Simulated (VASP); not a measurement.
# CaAlSiH (P3m1) in VASP: notebook, part 2 of 4

VASP 6.6.1.

## 3. Single point, PBEsol

This run uses another cell than the first one, of 17.11 Å³/atom.

Contents of INCAR:

```
SYSTEM = CaAlSiH
  PREC = Accurate
  ENCUT = 500
  EDIFF = 1E-6
  ISMEAR = 0
  SIGMA = 0.01
  LREAL = .False.
  LASPH = .True.
  NELM = 120
  ALGO = Normal
  ISIF = 2
  LWAVE = .False.
  LCHARG = .False.
  GGA = PS
  NBANDS = 17
  GGA_COMPAT = .False.
```

Contents of KPOINTS:

```
regular mesh
0
Gamma
  6 6 4
  0 0 0
```

Contents of POSCAR:

```
CaAlSiH
1.0
    4.1154719138      0.0000000000      0.0000000000
   -2.0577359569      3.5641034891      0.0000000000
    0.0000000000      0.0000000000      4.6666933318
Ca Al Si H
1 1 1 1
Direct
    0.0000000000      0.0000000000      0.9999210000
    0.6666666667      0.3333333333      0.4571120000
    0.3333333333      0.6666666667      0.5658920000
    0.6666666667      0.3333333333      0.0837750000
```

Potentials or basis: VASP PAW PBE potentials, release 64 (Ca_sv, Al, Si, H).

On the command line:

```bash
$ cat potpaw_PBE.64/Ca_sv/POTCAR potpaw_PBE.64/Al/POTCAR potpaw_PBE.64/Si/POTCAR potpaw_PBE.64/H/POTCAR > POTCAR
$ mpirun -np 1 vasp_std > vasp.out
```

OUTCAR:

```text
SYSTEM = CaAlSiH
   PREC = Accurate
   ENCUT = 500
   EDIFF = 1E-6
   ISMEAR = 0
   LREAL = .False.
   LASPH = .True.
   NELM = 120
   ISIF = 2
   GGA = PS

 ion  position               nearest neighbor table
   1  0.000  0.000  1.000-   3 3.12   3 3.12   3 3.12   2 3.19   2 3.19   2 3.19
   2  0.667  0.333  0.457-   4 1.74   3 2.43   3 2.43   3 2.43   1 3.19   1 3.19   1 3.19
   3  0.333  0.667  0.566-   2 2.43   2 2.43   2 2.43   1 3.12   1 3.12   1 3.12
   4  0.667  0.333  0.084-   2 1.74

  LATTYP: Found a hexagonal cell.
 ALAT       =     4.1154719138
 C/A-ratio  =     1.1339388118

  Lattice vectors:

 A1 = (   4.1154719138,   0.0000000000,   0.0000000000)
 A2 = (  -2.0577359569,   3.5641034891,   0.0000000000)
 A3 = (   0.0000000000,   0.0000000000,   4.6666933318)

Analysis of symmetry for initial positions (statically):
=====================================================================
 Subroutine PRICEL returns:
 Original cell was already a primitive cell.

 Routine SETGRP: Setting up the symmetry group for a
 hexagonal supercell.

 Subroutine GETGRP returns: Found  6 space group operations
[... 171 lines left out ...]
 val. band max:        5.0398115225   @ k =   0.0000   0.0000   0.5000
 cond. band min:       5.3192421277   @ k =   0.5000  -0.0000   0.0000
 fundamental gap:      0.2794306052
 Fermi energy:         5.1840598620

 k-point     1 :       0.0000    0.0000    0.0000
  band No.  band energies     occupation
      1     -35.9028      2.00000
      2     -17.0632      2.00000
      3     -16.9598      2.00000
      4     -16.9598      2.00000
      5      -5.0441      2.00000
      6       0.4480      2.00000
[... 457 lines left out ...]
      4     -17.0124      2.00000
      5      -2.3282      2.00000
      6      -1.2615      2.00000
[... 9 lines left out ...]
     16      10.3147      0.00000
     17      10.4264      0.00000

------------------------ aborting loop because EDIFF is reached ----------------------------------------

  FORCE on cell =-STRESS in cart. coord.  units (eV):
  Direction    XX          YY          ZZ          XY          YZ          ZX
  --------------------------------------------------------------------------------------
  -------------------------------------------------------------------------------------
  Total       -0.0313033     -0.0313033     -0.3956708      0.0000000      0.0000000      0.0000000
  in kB       -0.7326912     -0.7326913     -9.2611589      0.0000000      0.0000000      0.0000000
  external PRESSURE =      -3.5755138 kB  Pullay stress =       0.0000000 kB

 VOLUME and BASIS-vectors are now :
 -----------------------------------------------------------------------------
  energy-cutoff  :      500.00
  volume of cell :       68.45
      direct lattice vectors                 reciprocal lattice vectors
     4.115471914  0.000000000  0.000000000     0.242985500  0.140287733  0.000000000
    -2.057735957  3.564103489  0.000000000     0.000000000  0.280575467  0.000000000
     0.000000000  0.000000000  4.666693332     0.000000000  0.000000000  0.214284490

 POSITION                                       TOTAL-FORCE (eV/Angst)
 -----------------------------------------------------------------------------------
      0.00000      0.00000      4.66632         0.000000     -0.000000      0.013474
      2.05774      1.18803      2.13320         0.000000     -0.000000      0.092149
     -0.00000      2.37607      2.64084         0.000000     -0.000000      0.021601
      2.05774      1.18803      0.39095        -0.000000      0.000000     -0.127224
 -----------------------------------------------------------------------------------
    total drift:                               -0.000000      0.000001      0.000103

  FREE ENERGIE OF THE ION-ELECTRON SYSTEM (eV)
  ---------------------------------------------------
  free  energy   TOTEN  =       -16.9127773035 eV

  energy  without entropy=      -16.9127773035  energy(sigma->0) =      -16.91277730
```

OSZICAR:

```text
N       E                     dE             d eps       ncg     rms          rms(c)
DAV:   1     0.866270148467E+02    0.86627E+02   -0.78618E+03   816   0.919E+02
DAV:   2    -0.140429287016E+02   -0.10067E+03   -0.97579E+02   988   0.219E+02
DAV:   3    -0.172227517385E+02   -0.31798E+01   -0.31584E+01  1261   0.359E+01
DAV:   4    -0.173587093112E+02   -0.13596E+00   -0.13585E+00  1142   0.596E+00
DAV:   5    -0.173605503075E+02   -0.18410E-02   -0.18406E-02  1244   0.735E-01    0.590E+00
DAV:   6    -0.170120502760E+02    0.34850E+00   -0.29563E-01  1073   0.280E+00    0.331E+00
DAV:   7    -0.169126597130E+02    0.99391E-01   -0.32158E-01  1075   0.305E+00    0.631E-01
DAV:   8    -0.169126061599E+02    0.53553E-04   -0.42533E-02   998   0.109E+00    0.180E-01
DAV:   9    -0.169127303009E+02   -0.12414E-03   -0.14722E-03  1043   0.233E-01    0.857E-02
DAV:  10    -0.169127799573E+02   -0.49656E-04   -0.29688E-04  1133   0.901E-02    0.212E-02
DAV:  11    -0.169127775712E+02    0.23862E-05   -0.29435E-05  1084   0.334E-02    0.968E-03
DAV:  12    -0.169127774663E+02    0.10482E-06   -0.10590E-05  1018   0.142E-02    0.436E-03
DAV:  13    -0.169127773035E+02    0.16287E-06   -0.12613E-06   756   0.694E-03
   1 F= -.16912777E+02 E0= -.16912777E+02  d E =-.508331E-83
```

Wall time 23 s (1 thread of AMD EPYC 7R43 (Zen 3), shared host); peak memory 0.16 GiB.

What came out:

```
Free energy            : -16.9128 eV
Pressure               : -0.4 GPa
Largest force          : 0.127 eV/Å
Band gap on the k mesh : 0.28 eV (least direct gap 1.24 eV)
```

Forces on the atoms (eV/Å):
```
Ca   0.000  0.000  0.013
Al   0.000  0.000  0.092
Si   0.000  0.000  0.022
H    0.000  0.000 -0.127
```

Stress tensor (GPa, compression positive):
```
-0.07  0.00  0.00
 0.00 -0.07  0.00
 0.00  0.00 -0.93
```

Caveat: the PAW data sets were made with another functional, which shifts forces and pressure a little. A k mesh can miss the band edges.

## 4. Single point, PBEsol

This run uses another cell than the first one, of 17.64 Å³/atom.

Contents of INCAR:

```
PREC = Accurate
ENCUT = 500
EDIFF = 1E-6
ISMEAR = 0
SIGMA = 0.01
LREAL = False
LASPH = True
NELM = 120
ALGO = Normal
ISIF = 2
LWAVE = False
LCHARG = False
GGA = PS
NBANDS = 17
GGA_COMPAT = False
```

Contents of KPOINTS:

```
regular mesh
0
Gamma
  6 6 4
```

Contents of POSCAR:

```
CaAlSiH
1.0
    4.1570451510      0.0000000000      0.0000000000
   -2.0785225755      3.6001069713      0.0000000000
    0.0000000000      0.0000000000      4.7138348389
Ca Al Si H
1 1 1 1
Direct
    0.0000000000      0.0000000000      0.9999210000
    0.6666666667      0.3333333333      0.4571120000
    0.3333333333      0.6666666667      0.5658920000
    0.6666666667      0.3333333333      0.0837750000
```

On the command line:

```bash
$ cat potpaw_PBE.64/Ca_sv/POTCAR potpaw_PBE.64/Al/POTCAR potpaw_PBE.64/Si/POTCAR potpaw_PBE.64/H/POTCAR > POTCAR
$ mpirun -np 1 vasp_std > vasp.out
```

It took 24 s on 1 thread of AMD EPYC 7R43 (Zen 3), shared host; peak memory 0.16 GiB.

Results (log left out):

```yaml
Free_energy: -16.8963 eV
Pressure: -2.2 GPa
Largest_force: 0.049 eV/Å
Band_gap_on_the_k_mesh: 0.29 eV (least direct gap 1.20 eV)
```

Forces in eV/Å, atoms in the order of the input:
```
Ca   0.000  0.000 -0.005
Al   0.000  0.000  0.049
Si   0.000  0.000 -0.007
H    0.000  0.000 -0.037
```

Levels at points of the mesh, in eV from the valence-band top:
| k point | band 5 | band 6 | band 7 | band 8 | band 9 | band 10 | band 11 | band 12 | band 13 | band 14 |
| --- | --- | --- | --- | --- | --- | --- | --- | --- | --- | --- |
| (0.00, 0.00, 0.00) | -9.93 | -4.54 | -1.93 | -0.92 | -0.92 | 1.45 | 2.53 | 2.53 | 3.37 | 3.37 |
| (0.50, 0.00, 0.00) | -7.92 | -6.73 | -3.26 | -1.89 | -0.91 | 0.29 | 1.87 | 2.25 | 2.49 | 4.20 |
| (0.00, 0.00, 0.50) | -9.27 | -6.52 | -0.47 | -0.47 | 0.00 | 1.37 | 1.37 | 2.16 | 2.18 | 2.18 |
| (0.50, 0.00, 0.50) | -7.74 | -6.00 | -4.72 | -2.15 | -2.07 | 0.98 | 2.58 | 3.85 | 3.90 | 4.34 |

Caveat: the PAW data sets were made with another functional, which shifts forces and pressure a little.

(Part 2 of 4 ends here.)
